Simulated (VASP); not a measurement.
**Band-edge properties of SbAs**

The runs below take SbAs at its given cell and follow the band edges through several levels. The start is a cell from a database of measured crystal structures.

Method: LDA; plane waves and PAW (Sb, As), in the first sound run; inputs show where later runs differ, in VASP 6.6.1.

Report form: the programs' logs are mostly left out.

**1. The structure**

The structure is trigonal, space group R-3m (No. 166). Conventional cell: a = 4.026 Å, b = 4.026 Å, c = 10.837 Å, α = 90.00°, β = 90.00°, γ = 120.00°. Nearest to Sb lie 6 As at 2.94 Å. As has 6 Sb at 2.94 Å nearest. Farther neighbours are not listed.

Structure file:

```cif
data_structure
_symmetry_space_group_name_H-M 'P 1'
_symmetry_Int_Tables_number 1
_cell_length_a 4.2954
_cell_length_b 4.2954
_cell_length_c 4.2954
_cell_angle_alpha 55.885
_cell_angle_beta 55.885
_cell_angle_gamma 55.885
_cell_volume 50.69
loop_
_atom_site_label
_atom_site_type_symbol
_atom_site_fract_x
_atom_site_fract_y
_atom_site_fract_z
_atom_site_occupancy
Sb1 Sb 0.50000 0.50000 0.50000 1
As2 As 0.00000 0.00000 0.00000 1
```

**2. Relaxation of the atoms**

The cell is kept as given; the atoms are relaxed first, so that no residual force shifts the band edges.

INCAR reads:

```
SYSTEM = SbAs
PREC = Accurate
ENCUT = 400
EDIFF = 1E-06
NELM = 100
ISMEAR = 0
SIGMA = 0.02
LREAL = .FALSE.
ALGO = Normal
GGA = CA
NBANDS = 11
LORBIT = 11
LWAVE = .FALSE.
LCHARG = .FALSE.
KPAR = 4
IBRION = 2
NSW = 40
ISIF = 2
EDIFFG = -0.005
```

POSCAR reads:

```
SbAs
1.0
    2.0127501600      1.1620618460      3.6123330000
   -2.0127501600      1.1620618460      3.6123330000
    0.0000000000     -2.3241236930      3.6123330000
Sb As
1 1
Direct
    0.5000000000      0.5000000000      0.5000000000
    0.0000000000      0.0000000000      0.0000000000
```

KPOINTS reads:

```
Automatic mesh
0
Gamma
8 8 8
0 0 0
```

The projector-augmented-wave data sets are Sb and As (LDA family, release 64).

The run is started by

```
$ mpirun -np 4 vasp_std
```

The job ended after 6.6 s (4 MPI ranks of Intel Xeon Platinum 8259CL at 2.50GHz (Skylake/Cascade Lake), shared host; peak memory 0.58 GiB).

The k-mesh is coarse for a metal. The run keeps the 12 symmetry operations of its start, so it cannot find a distortion of lower symmetry.

The forces vanish from the start, and no atom moves.

This step gave:

| Quantity | Value |
| --- | --- |
| SCF cycles | 11 |
| electrons | 10 |
| bands | 11 |
| irreducible k-points | 65 |
| symmetry operations | 12 |
| free energy (TOTEN) | -10.06 eV |
| energy at zero smearing | -10.06 eV |
| Fermi energy | 6.286 eV |
| pressure | -5.404 GPa |
| metallic | yes |

**3. Bands on a dense mesh**

A dense even mesh and a path are solved together, since either alone can miss a band edge.

Edit INCAR of step 2 so:

```diff
@@ -10,3 +10,3 @@
 GGA = CA
-NBANDS = 11
+NBANDS = 17
 LORBIT = 11
@@ -15,5 +15,2 @@
 KPAR = 4
-IBRION = 2
-NSW = 40
 ISIF = 2
-EDIFFG = -0.005
```

POSCAR is that of step 2.

KPOINTS reads:

```
Automatic mesh
0
Gamma
12 12 12
0 0 0
```

KPOINTS_OPT reads:

```
Line mode
24
Line-mode
Reciprocal
  0.00000000   0.00000000   0.00000000 GAMMA
  0.50000000   0.00000000   0.00000000 L

  0.50000000   0.00000000   0.00000000 L
  0.50000000   0.23565754  -0.23565754 B1

  0.76434246   0.50000000   0.23565754 B
  0.50000000   0.50000000   0.50000000 Z

  0.50000000   0.50000000   0.50000000 Z
  0.00000000   0.00000000   0.00000000 GAMMA

  0.00000000   0.00000000   0.00000000 GAMMA
  0.36782877   0.00000000  -0.36782877 X

  0.63217123   0.36782877   0.00000000 Q
  0.50000000   0.50000000   0.00000000 F

  0.50000000   0.50000000   0.00000000 F
  0.63217123   0.63217123   0.23565754 P1

  0.63217123   0.63217123   0.23565754 P1
  0.50000000   0.50000000   0.50000000 Z

  0.50000000   0.00000000   0.00000000 L
  0.76434246   0.36782877   0.36782877 P
```

The run is started by

```
$ mpirun -np 4 vasp_std
```

The job ended after 33 s (4 MPI ranks; peak memory 1.1 GiB).

This step gave:

```
bands                : 17
irreducible k-points : 189
Fermi energy         : 6.280 eV
pressure             : -5.252 GPa
```

The electronic bands at the labelled points (eV, zero at the Fermi level; # counts the bands kept):

```
          point      #1     #2     #3     #4     #5     #6    #7    #8
              Γ   -5.24  -2.43  -1.25  -1.25   3.52   3.52  3.96  4.77
0.52 of the way   -7.38  -2.01  -1.19  -0.84   1.24   1.45  1.86  5.72
              L   -9.80  -1.23  -0.86  -0.75  -0.08  -0.06  0.44  8.29
0.52 of the way   -9.44  -3.65  -3.52  -0.63  -0.46   3.52  3.93  7.49
             B1   -9.05  -5.04  -4.98  -0.06   0.30   5.43  5.68  6.51
      jump to B   -9.05  -5.04  -4.98  -0.06   0.30   5.43  5.68  6.51
0.52 of the way   -9.80  -3.46  -3.22   0.16   0.54   4.07  4.53  6.68
              Z  -10.23  -0.45  -0.45   0.34   0.34   0.41  1.23  8.41
0.52 of the way   -7.59  -1.06  -1.06  -0.75   1.94   1.94  2.56  5.57
              Γ   -5.24  -2.43  -1.25  -1.25   3.52   3.52  3.96  4.77
0.52 of the way   -7.70  -3.29  -0.84  -0.20  -0.05   0.19  4.44  5.66
              X   -8.97  -5.36  -3.34  -2.77   3.04   3.27  5.25  6.29
      jump to Q   -8.97  -5.36  -3.34  -2.77   3.04   3.27  5.25  6.29
0.48 of the way   -8.24  -5.75  -3.84  -3.15   3.30   4.57  4.64  6.79
              F   -7.84  -5.90  -4.03  -3.27   2.54   5.28  5.52  7.00
0.48 of the way   -8.20  -5.81  -3.68  -3.16   2.86   4.74  5.14  6.78
             P1   -9.01  -5.51  -2.84  -2.78   3.52   3.73  4.33  6.15
0.52 of the way   -9.90  -3.45  -1.76  -1.38   1.98   2.63  4.40  6.41
              Z  -10.23  -0.45  -0.45   0.34   0.34   0.41  1.23  8.41
      jump to L   -9.80  -1.23  -0.86  -0.75  -0.08  -0.06  0.44  8.29
0.52 of the way   -9.55  -4.06  -1.97  -1.68   1.64   2.00  3.18  5.76
              P   -9.01  -5.51  -2.84  -2.78   3.52   3.73  4.33  6.15
```

Of the projections kept (Sb, As), the largest for each band there; the rest of the weight can lie on other orbitals:

```csv
point,#1,#2,#3,#4,#5,#6,#7,#8
Γ,Sb 0.51,As 0.58,As 0.63,As 0.63,Sb 0.63,Sb 0.63,Sb 0.58,Sb 0.64
L,Sb 0.91,As 0.91,Sb 0.78,As 0.94,Sb 0.94,Sb 0.74,As 0.56,Sb 0.56
B1,Sb 0.96,Sb 0.50,As 0.53,As 0.80,Sb 0.83,As 0.77,As 0.72,Sb 0.74
B,Sb 0.96,Sb 0.50,As 0.53,As 0.80,Sb 0.83,As 0.77,As 0.72,Sb 0.74
Z,Sb 0.91,As 0.94,As 0.94,Sb 0.94,Sb 0.94,Sb 0.56,As 0.55,As 0.58
Γ,Sb 0.51,As 0.58,As 0.63,As 0.63,Sb 0.63,Sb 0.63,Sb 0.58,Sb 0.64
```

At -5.3 GPa the cell is away from the equilibrium volume of this level: left free, it would shrink.

**4. Bands with spin-orbit coupling**

This step: LDA, spin-orbit coupling; plane waves and PAW (Sb, As) (VASP 6.6.1).

Spin-orbit coupling can split and shift the band edges, more so for heavy elements, so the bands are solved again with spinors.

Edit INCAR of step 3 so:

```diff
@@ -10,3 +10,8 @@
 GGA = CA
-NBANDS = 17
+LNONCOLLINEAR = .TRUE.
+MAGMOM = 0 0 0 0 0 0
+NBANDS = 22
+GGA_COMPAT = .FALSE.
+LASPH = .TRUE.
+LSORBIT = .TRUE.
 LORBIT = 11
```

POSCAR is that of step 3.

KPOINTS reads:

```
Automatic mesh
0
Gamma
8 8 8
0 0 0
```

Edit KPOINTS_OPT of step 3 so:

```diff
@@ -1,3 +1,3 @@
 Line mode
-24
+16
 Line-mode
```

The run is started by

```
$ mpirun -np 4 vasp_ncl
```

It took 58 s on 4 MPI ranks; peak memory 1.2 GiB.

LASPH is switched on together with spin-orbit coupling, so the change from the scalar run holds both.

This step gave:

```yaml
scf_cycles: 12
bands: 22
irreducible_k_points: 65
free_energy_toten: -10.15 eV
energy_at_zero_smearing: -10.15 eV
fermi_energy: 6.296 eV
pressure: -5.287 GPa
```

The spin moment in the PAW sphere vanishes on all atoms.

On-site spin-orbit energy by atom:

```
atom  on-site spin-orbit energy (eV)
 Sb1                          -0.144
 As2                          -0.029
```

The electronic bands at the labelled points (eV, zero at the Fermi level; # counts the bands kept):

```csv
point,#5,#6,#7,#8,#9,#10,#11,#12
Γ,-1.39,-1.39,-1.09,-1.09,3.08,3.08,3.77,3.77
0.53 of the way,-1.22,-1.22,-0.79,-0.79,0.99,0.99,1.47,1.47
L,-1.00,-1.00,-0.75,-0.75,-0.20,-0.20,0.12,0.12
0.53 of the way,-3.59,-3.59,-0.64,-0.64,-0.47,-0.47,3.57,3.57
B1,-4.97,-4.97,-0.07,-0.07,0.27,0.27,5.40,5.40
jump to B,-4.97,-4.97,-0.07,-0.07,0.27,0.27,5.40,5.40
0.47 of the way,-3.57,-3.57,0.15,0.15,0.54,0.54,4.46,4.46
Z,-0.37,-0.37,-0.10,-0.10,0.55,0.55,0.57,0.57
0.53 of the way,-0.93,-0.93,-0.73,-0.73,1.69,1.69,2.19,2.19
Γ,-1.39,-1.39,-1.09,-1.09,3.08,3.08,3.77,3.77
0.47 of the way,-0.98,-0.98,-0.17,-0.17,0.14,0.14,0.41,0.41
X,-3.39,-3.39,-2.76,-2.76,2.90,2.90,3.36,3.36
jump to Q,-3.39,-3.39,-2.76,-2.76,2.90,2.90,3.36,3.36
0.47 of the way,-3.88,-3.88,-3.14,-3.14,3.31,3.31,4.30,4.30
F,-4.08,-4.08,-3.26,-3.26,2.52,2.52,5.06,5.06
0.47 of the way,-3.75,-3.75,-3.15,-3.15,2.83,2.83,4.60,4.60
P1,-2.97,-2.97,-2.69,-2.69,3.41,3.41,3.76,3.76
0.53 of the way,-1.80,-1.80,-1.32,-1.32,1.86,1.86,2.61,2.61
Z,-0.37,-0.37,-0.10,-0.10,0.55,0.55,0.57,0.57
jump to L,-1.00,-1.00,-0.75,-0.75,-0.20,-0.20,0.12,0.12
0.53 of the way,-2.08,-2.08,-1.68,-1.68,1.60,1.60,2.10,2.10
P,-2.97,-2.97,-2.69,-2.69,3.41,3.41,3.76,3.76
```

Of the projections kept (Sb, As), the largest for each band there; the rest of the weight can lie on other orbitals:

| point | #5 | #6 | #7 | #8 | #9 | #10 | #11 | #12 |
| --- | --- | --- | --- | --- | --- | --- | --- | --- |
| Γ | As 0.61 | As 0.61 | As 0.64 | As 0.64 | Sb 0.59 | Sb 0.59 | Sb 0.65 | Sb 0.65 |
| L | Sb 0.80 | Sb 0.80 | As 0.93 | As 0.93 | Sb 0.82 | Sb 0.82 | Sb 0.84 | Sb 0.84 |
| B1 | As 0.54 | As 0.54 | As 0.80 | As 0.80 | Sb 0.83 | Sb 0.83 | As 0.77 | As 0.77 |
| B | As 0.54 | As 0.54 | As 0.80 | As 0.80 | Sb 0.83 | Sb 0.83 | As 0.77 | As 0.77 |
| Z | As 0.93 | As 0.93 | Sb 0.85 | Sb 0.85 | Sb 0.65 | Sb 0.65 | Sb 0.93 | Sb 0.93 |
| Γ | As 0.61 | As 0.61 | As 0.64 | As 0.64 | Sb 0.59 | Sb 0.59 | Sb 0.65 | Sb 0.65 |

**5. Orbitals for bands with HSE06**

This step: PBE; plane waves and PAW (Sb, As) (VASP 6.6.1).

The hybrid starts from PBE orbitals, which saves many expensive cycles.

INCAR reads:

```
SYSTEM = SbAs
PREC = Accurate
ENCUT = 400
EDIFF = 1E-05
NELM = 100
ISMEAR = 0
SIGMA = 0.02
LREAL = .FALSE.
ALGO = Normal
GGA = PE
NBANDS = 11
LORBIT = 11
LWAVE = .TRUE.
LCHARG = .FALSE.
KPAR = 4
```

POSCAR is that of step 4.

KPOINTS reads:

```
Automatic mesh
0
Gamma
4 4 4
0 0 0
```

The run is started by

```
$ mpirun -np 4 vasp_std
```

Wall time 3.6 s (4 MPI ranks); peak memory 0.57 GiB.

The PAW data sets were made with LDA, a small mismatch for this functional.

This step gave:

```yaml
bands: 11
irreducible_k_points: 13
free_energy_toten: -8.695 eV
energy_at_zero_smearing: -8.694 eV
fermi_energy: 6.547 eV
pressure: -1.738 GPa
```

**6. Bands with HSE06**

This step: HSE06; plane waves and PAW (Sb, As) (VASP 6.6.1).

A quarter of screened exact exchange corrects much of the semilocal gap error; its cost forces a coarser mesh.

INCAR reads:

```
SYSTEM = SbAs
PREC = Accurate
ENCUT = 400
EDIFF = 1E-06
NELM = 100
ISMEAR = 0
SIGMA = 0.02
LREAL = .FALSE.
ALGO = Normal
LHFCALC = .TRUE.
AEXX = 0.25
GGA = PE
HFSCREEN = 0.2
LASPH = .TRUE.
NBANDS = 11
PRECFOCK = Fast
LORBIT = 11
LWAVE = .FALSE.
LCHARG = .FALSE.
KPAR = 4
ISIF = 2
```

POSCAR is that of step 5.

KPOINTS is that of step 5.

Edit KPOINTS_OPT of step 4 so:

```diff
@@ -1,3 +1,3 @@
 Line mode
-16
+8
 Line-mode
```

The run starts from files that an earlier step left in the folder.

The run is started by

```
$ mpirun -np 4 vasp_std
```

Run time: 2.5 min. Hardware: 4 MPI ranks; peak memory 1.1 GiB.

The k-mesh is coarse for exact exchange; levels may shift by about 0.1 eV on a finer one.

This step gave:

| Property | Result |
| --- | --- |
| free energy (TOTEN) | -10.47 eV |
| energy at zero smearing | -10.47 eV |
| Fermi energy | 6.418 eV |
| pressure | -5.181 GPa |

Electronic bands along the path, in eV, zero at the Fermi level; # counts the bands kept:

```
          point      #1     #2     #3     #4     #5    #6    #7    #8
              Γ   -5.62  -2.83  -1.58  -1.58   4.09  4.09  4.58  5.15
0.43 of the way   -7.53  -2.46  -1.53  -1.05   2.04  2.16  2.69  5.98
              L  -10.96  -1.44  -0.96  -0.93  -0.14  0.06  0.63  8.94
0.57 of the way  -10.48  -4.46  -4.33  -0.65  -0.38  4.40  4.84  7.89
             B1  -10.07  -5.79  -5.73  -0.07   0.40  6.09  6.29  7.19
      jump to B  -10.07  -5.79  -5.73  -0.07   0.40  6.09  6.29  7.19
0.43 of the way  -10.75  -4.55  -4.32   0.17   0.71  5.38  5.73  7.00
              Z  -11.43  -0.64  -0.64   0.39   0.39  0.65  1.52  9.13
0.57 of the way   -8.07  -1.39  -1.39  -0.97   2.46  2.46  3.24  5.87
              Γ   -5.62  -2.83  -1.58  -1.58   4.09  4.09  4.58  5.15
0.43 of the way   -7.88  -3.36  -1.30  -0.26   0.64  0.73  4.80  5.88
              X  -10.00  -6.15  -3.85  -3.14   3.44  3.79  5.73  7.15
      jump to Q  -10.00  -6.15  -3.85  -3.14   3.44  3.79  5.73  7.15
0.43 of the way   -9.21  -6.56  -4.38  -3.61   3.79  5.01  5.20  7.67
              F   -8.65  -6.77  -4.65  -3.84   2.83  6.05  6.33  7.96
0.43 of the way   -9.01  -6.69  -4.29  -3.73   3.11  5.50  5.97  7.75
             P1  -10.03  -6.32  -3.27  -3.20   3.97  4.18  4.90  6.99
0.57 of the way  -11.12  -3.61  -1.94  -1.31   1.99  2.81  4.60  7.26
              Z  -11.43  -0.64  -0.64   0.39   0.39  0.65  1.52  9.13
      jump to L  -10.96  -1.44  -0.96  -0.93  -0.14  0.06  0.63  8.94
0.43 of the way  -10.76  -4.11  -2.09  -1.52   1.38  1.86  2.92  6.74
              P  -10.03  -6.32  -3.27  -3.20   3.97  4.18  4.90  6.99
```

Of the projections kept (Sb, As), the largest for each band there; the rest of the weight can lie on other orbitals:

| point | #1 | #2 | #3 | #4 | #5 | #6 | #7 | #8 |
| --- | --- | --- | --- | --- | --- | --- | --- | --- |
| Γ | Sb 0.52 | As 0.55 | As 0.60 | As 0.60 | Sb 0.65 | Sb 0.65 | Sb 0.60 | Sb 0.66 |
| L | Sb 0.90 | As 0.90 | As 0.93 | Sb 0.81 | Sb 0.94 | Sb 0.72 | As 0.53 | Sb 0.61 |
| B1 | Sb 0.95 | Sb 0.53 | Sb 0.50 | As 0.79 | Sb 0.83 | As 0.77 | As 0.69 | Sb 0.71 |
| B | Sb 0.95 | Sb 0.53 | Sb 0.50 | As 0.79 | Sb 0.83 | As 0.77 | As 0.69 | Sb 0.71 |
| Z | Sb 0.90 | As 0.93 | As 0.93 | Sb 0.94 | Sb 0.94 | Sb 0.57 | As 0.53 | As 0.55 |
| Γ | Sb 0.52 | As 0.55 | As 0.60 | As 0.60 | Sb 0.65 | Sb 0.65 | Sb 0.60 | Sb 0.66 |

**7. What came out**

| Property | Result |
| --- | --- |
| gap, LDA | none |
| gap with spin-orbit coupling | none |
| gap, HSE06 without spin-orbit coupling | none |

What this shows: At this level the bands overlap or touch. Masses were not obtained, since there is no gap at this level. The strain response was not obtained, since there is no gap at this level.

[Lines on the potential files, build, host, timing and source positions are cut from VASP's logs without a mark.]

[Logs are printed without paths, hosts, clocks, repeated set-up lines and the standing remarks that a program may print on its own settings, such as how far it seeks lower states.]

[Hosts, paths, dates, database ids (printed as entryN), source tags and the programs' standing remarks are cut or masked in the printed files.]

[In band tables of VASP the shares of atoms and orbitals are scaled to a sum of 1 inside the atoms' spheres.]
